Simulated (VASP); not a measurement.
# Li2HfN2 (P1) in VASP: further runs, part 3 of 3

VASP 6.6.1. The steps go on from the part before.

### 4 Single point, PBEsol

INCAR

```
PREC = Accurate ; ENCUT = 520
EDIFF = 1E-6 ; ISMEAR = -1
SIGMA = 0.086 ; LREAL = Auto
LASPH = T ; NELM = 100
ALGO = Fast ; ISIF = 2
LWAVE = F ; LCHARG = F
GGA = PS ; NBANDS = 68
```

KPOINTS

```
regular mesh
0
Gamma
  3 3 3
```

POSCAR

```
Li2HfN2
1.0
    6.4876598173      0.0000000001      0.0000000000
   -3.2438299087      5.6184782129      0.0000000000
    0.0000000000      0.0000000000      5.4215634876
Li Hf N
8 4 8
Direct
    0.3450056488      0.1548670240      0.3569413149
    0.1601596240      0.3151232296      0.6197846816
    0.3499216981      0.6685011239      0.3874810292
    0.1821122437      0.8377197208      0.6387723777
    0.8512146462      0.1587460102      0.3708690315
    0.6772153663      0.3470573216      0.5963211548
    0.8678669099      0.7092160633      0.3994829176
    0.6731232620      0.8375401348      0.6149915993
   -0.0054632791     -0.0052610331      0.0015665223
   -0.0064777814      0.5005463924     -0.0032199199
    0.5069504866      0.0000133488      0.0032378114
    0.4920820584      0.5073024922     -0.0054403126
    0.3476746081      0.1731159156      0.8063799327
    0.1928028200      0.3403733053      0.2270334015
    0.3335224998      0.6524298682      0.7821214323
    0.1752554974      0.8120617055      0.2201289356
    0.8418856519      0.1525785039      0.7888534386
    0.6898161166      0.3227146090      0.2244249289
    0.8437641683      0.6667177228      0.7730544906
    0.6869407497      0.8326071265      0.2347453835
```

Potentials or basis: VASP PAW PBE potentials, release 64 (Li_sv, Hf_pv, N).

The run is started by

```sh
$ cat potpaw_PBE.64/Li_sv/POTCAR potpaw_PBE.64/Hf_pv/POTCAR potpaw_PBE.64/N/POTCAR > POTCAR
$ mpirun -np 1 vasp_std > vasp.out
```

OUTCAR:

```text
PREC = Accurate
   ENCUT = 520
   EDIFF = 1E-6
   ISMEAR = -1
   LREAL = Auto
   LASPH = T
   NELM = 100
   ISIF = 2
   GGA = PS

 ion  position               nearest neighbor table
   1  0.345  0.155  0.357-  14 2.03  16 2.06  18 2.07   6 2.28   4 2.35   2 2.41  11 2.62   9 2.76
                            12 2.80
   2  0.160  0.315  0.620-  17 2.01  15 2.09  13 2.11  14 2.14   5 2.20   3 2.35   1 2.41   9 2.74
                            12 2.76  10 2.84
   3  0.350  0.669  0.387-  16 2.01  14 2.04  20 2.07  15 2.14   8 2.20   4 2.33   2 2.35  12 2.73
                            11 2.80  10 2.92
   4  0.182  0.838  0.639-  19 2.04  15 2.05  13 2.09   7 2.20   3 2.33   1 2.35  11 2.69  10 2.72
                             9 2.76
   5  0.851  0.159  0.371-  20 1.98  18 1.99  14 2.07   2 2.20   8 2.24   6 2.37   9 2.64  11 2.78
                            10 2.80
   6  0.677  0.347  0.596-  18 2.03  19 2.04  13 2.17   1 2.28   7 2.30   5 2.37  10 2.81  12 2.90
                            11 2.94
   7  0.868  0.709  0.399-  20 1.94  16 2.01  19 2.04   8 2.17   4 2.20   6 2.30   9 2.69  10 2.89
                            12 3.05
   8  0.673  0.838  0.615-  17 2.01  20 2.06  19 2.10  15 2.11   7 2.17   3 2.20   5 2.24   9 2.77
                            12 2.77  11 2.80
   9  0.995  0.995  0.002-  17 2.09  20 2.14  19 2.22  13 2.25  14 2.30  16 2.36   5 2.64   7 2.69
                             2 2.74   1 2.76   4 2.76   8 2.77  11 3.18  10 3.20  12 3.21  12 3.28
  10  0.994  0.501  0.997-  18 2.11  16 2.13  19 2.15  15 2.24  17 2.26  14 2.38   4 2.72   5 2.80
                             6 2.81   2 2.84   7 2.89   3 2.92   9 3.20  11 3.20  12 3.21  12 3.28
  11  0.507  0.000  0.003-  13 2.15  18 2.18  16 2.21  17 2.21  15 2.29  20 2.32   1 2.62   4 2.69
                             5 2.78   3 2.80   8 2.80   6 2.94  12 3.15   9 3.18  10 3.20  10 3.29
  12  0.492  0.507  0.995-  15 2.06  14 2.10  13 2.14  20 2.25  19 2.31  18 2.48   3 2.73   2 2.76
                             8 2.77   1 2.80   6 2.90   7 3.05  11 3.15   9 3.21  10 3.21  10 3.28
  13  0.348  0.173  0.806-   4 2.09   2 2.11  12 2.14  11 2.15   6 2.17   9 2.25
  14  0.193  0.340  0.227-   1 2.03   3 2.04   5 2.07  12 2.10   2 2.14   9 2.30  10 2.38
  15  0.334  0.652  0.782-   4 2.05  12 2.06   2 2.09   8 2.11   3 2.14  10 2.24  11 2.29
  16  0.175  0.812  0.220-   3 2.01   7 2.01   1 2.06  10 2.13  11 2.21   9 2.36
  17  0.842  0.153  0.789-   8 2.01   2 2.01   9 2.09  11 2.21  10 2.26
  18  0.690  0.323  0.224-   5 1.99   6 2.03   1 2.07  10 2.11  11 2.18  12 2.48
[... 201 lines left out ...]

 number of electron     104.0000001 magnetization

 Free energy of the ion-electron system (eV)
  ---------------------------------------------------
  ext. energy  EPLUGINS =         0.00000000
  ---------------------------------------------------
  free energy    TOTEN  =      -151.53644528 eV

  energy without entropy =     -151.53644200  energy(sigma->0) =     -151.53644364

 E-fermi :   5.1021     XC(G=0): -11.2298

 val. band max:        4.0700836339   @ k =   0.0000   0.0000   0.0000
 cond. band min:       6.1835639394   @ k =   0.0000   0.0000   0.0000
 fundamental gap:      2.1134803055
 Fermi energy:         5.1020904027

 k-point     1 :       0.0000    0.0000    0.0000
  band No.  band energies     occupation
      1     -39.6915      2.00000
      2     -39.6051      2.00000
      3     -39.5883      2.00000
      4     -39.4889      2.00000
      5     -39.4445      2.00000
      6     -39.3603      2.00000
[... 927 lines left out ...]
     63       9.6503      0.00000
     64       9.8606      0.00000
 [bands above 64 left out]

------------------------ aborting loop because EDIFF is reached ----------------------------------------

  FORCE on cell =-STRESS in cart. coord.  units (eV):
  Direction    XX          YY          ZZ          XY          YZ          ZX
  --------------------------------------------------------------------------------------
  -------------------------------------------------------------------------------------
  Total        0.5242630     -1.4275879      2.5403004     -1.1764559     -0.5531800     -1.0578057
  in kB        4.2503873    -11.5739641     20.5951209     -9.5379476     -4.4848275     -8.5760075
  external PRESSURE =       4.4238480 kB  Pullay stress =       0.0000000 kB

 VOLUME and BASIS-vectors are now :
 -----------------------------------------------------------------------------
  energy-cutoff  :      520.00
  volume of cell :      197.62
      direct lattice vectors                 reciprocal lattice vectors
     6.487659817  0.000000000  0.000000000     0.154138785  0.088992069  0.000000000
    -3.243829909  5.618478213  0.000000000    -0.000000000  0.177984138  0.000000000
     0.000000000  0.000000000  5.421563488     0.000000000  0.000000000  0.184448638

 POSITION                                       TOTAL-FORCE (eV/Angst)
 -----------------------------------------------------------------------------------
      1.73592      0.87012      1.93518        -0.153632      0.255389      0.507709
      0.01685      1.77051      3.36020         0.390866      0.306555     -0.105218
      0.10167      3.75596      2.10075        -0.244838     -0.374744      0.021204
     -1.53594      4.70671      3.46314         0.124103     -0.024121     -0.431139
      5.00745      0.89191      2.01069        -0.247153      0.426752      0.362998
      3.26775      1.94993      3.23299         0.081828     -0.262540      0.354888
[... 12 lines left out ...]
      3.31134      3.74594      4.19116        -0.034804      0.349503      0.490320
      1.75580      4.67799      1.27269        -0.587529      0.082943     -0.656684
 -----------------------------------------------------------------------------------
    total drift:                                0.004183      0.000607     -0.007522

  FREE ENERGIE OF THE ION-ELECTRON SYSTEM (eV)
  ---------------------------------------------------
  free  energy   TOTEN  =      -151.5364452755 eV

  energy  without entropy=     -151.5364419954  energy(sigma->0) =     -151.53644364
```

OSZICAR:

```text
N       E                     dE             d eps       ncg     rms          rms(c)
DAV:   1     0.762523619653E+03    0.76252E+03   -0.51486E+04  1904   0.164E+03
DAV:   2    -0.834058098944E+02   -0.84593E+03   -0.79442E+03  2208   0.443E+02
DAV:   3    -0.166484517231E+03   -0.83079E+02   -0.82326E+02  2460   0.114E+02
[... 19 lines left out ...]
RMM:  23    -0.151536439186E+03   -0.57007E-05   -0.53514E-05  3052   0.238E-02    0.190E-03
RMM:  24    -0.151536441650E+03   -0.24635E-05   -0.29636E-05  2790   0.189E-02    0.896E-04
RMM:  25    -0.151536443609E+03   -0.19590E-05   -0.18246E-05  2773   0.159E-02    0.872E-04
RMM:  26    -0.151536444747E+03   -0.11377E-05   -0.11717E-05  2719   0.135E-02    0.761E-04
RMM:  27    -0.151536445275E+03   -0.52891E-06   -0.56073E-06  2394   0.116E-02
   1 F= -.15153645E+03 E0= -.15153644E+03  d E =-.328007E-05
```

stdout:

```text
POSCAR found type information on POSCAR LiHfN
 POSCAR found :  3 types and      20 ions
 scaLAPACK will be used
 -----------------------------------------------------------------------------
|                                                                             |
|                                                                             |
|     You enforced a specific xc type in the INCAR file but a different       |
|     I HOPE YOU KNOW WHAT YOU ARE DOING!                                     |
|                                                                             |
 -----------------------------------------------------------------------------

 LDA part: xc-table for (Slater+PW92), standard interpolation
 POSCAR, INCAR and KPOINTS ok, starting setup
 FFT: planning ... GRIDC
 FFT: planning ... GRID_SOFT
 FFT: planning ... GRID
 WAVECAR not read
 entering main loop
```

Run time: 6.5 min. Hardware: 1 thread of Intel Xeon Platinum 8488C (Sapphire Rapids), shared host; peak memory 0.37 GiB.

Results:

```yaml
Free_energy: -151.5364 eV
Largest_force: 1.837 eV/Å
Band_gap_on_the_k_mesh: 2.11 eV, direct
```

Forces on the atoms (eV/Å):
```
Li  -0.154  0.255  0.508
Li   0.391  0.307 -0.105
Li  -0.245 -0.375  0.021
Li   0.124 -0.024 -0.431
Li  -0.247  0.427  0.363
Li   0.082 -0.263  0.355
Li   0.265 -0.896 -0.330
Li  -0.016 -0.162  0.209
Hf   1.083  0.407 -0.077
Hf   0.562 -0.260  0.873
Hf  -0.206  0.690  0.182
Hf   1.184 -1.221  0.694
N    0.057 -0.707 -1.152
N   -0.571 -0.813 -0.075
N    0.005  0.923 -0.327
N   -0.375  1.214  0.143
N   -0.549  0.267 -0.503
N   -0.769 -0.201 -0.181
N   -0.035  0.350  0.490
N   -0.588  0.083 -0.657
```

Caveat: the cutoff is under 1.25 times the usual one of these potentials, so pressure, stress and relaxed cells hold a basis-set (Pulay) error; the PAW data sets were made with another functional, which shifts forces and pressure a little; spin-orbit coupling is left out, which moves the levels of the heavy elements; an odd mesh through Γ misses points on the zone boundary, where band edges often lie.
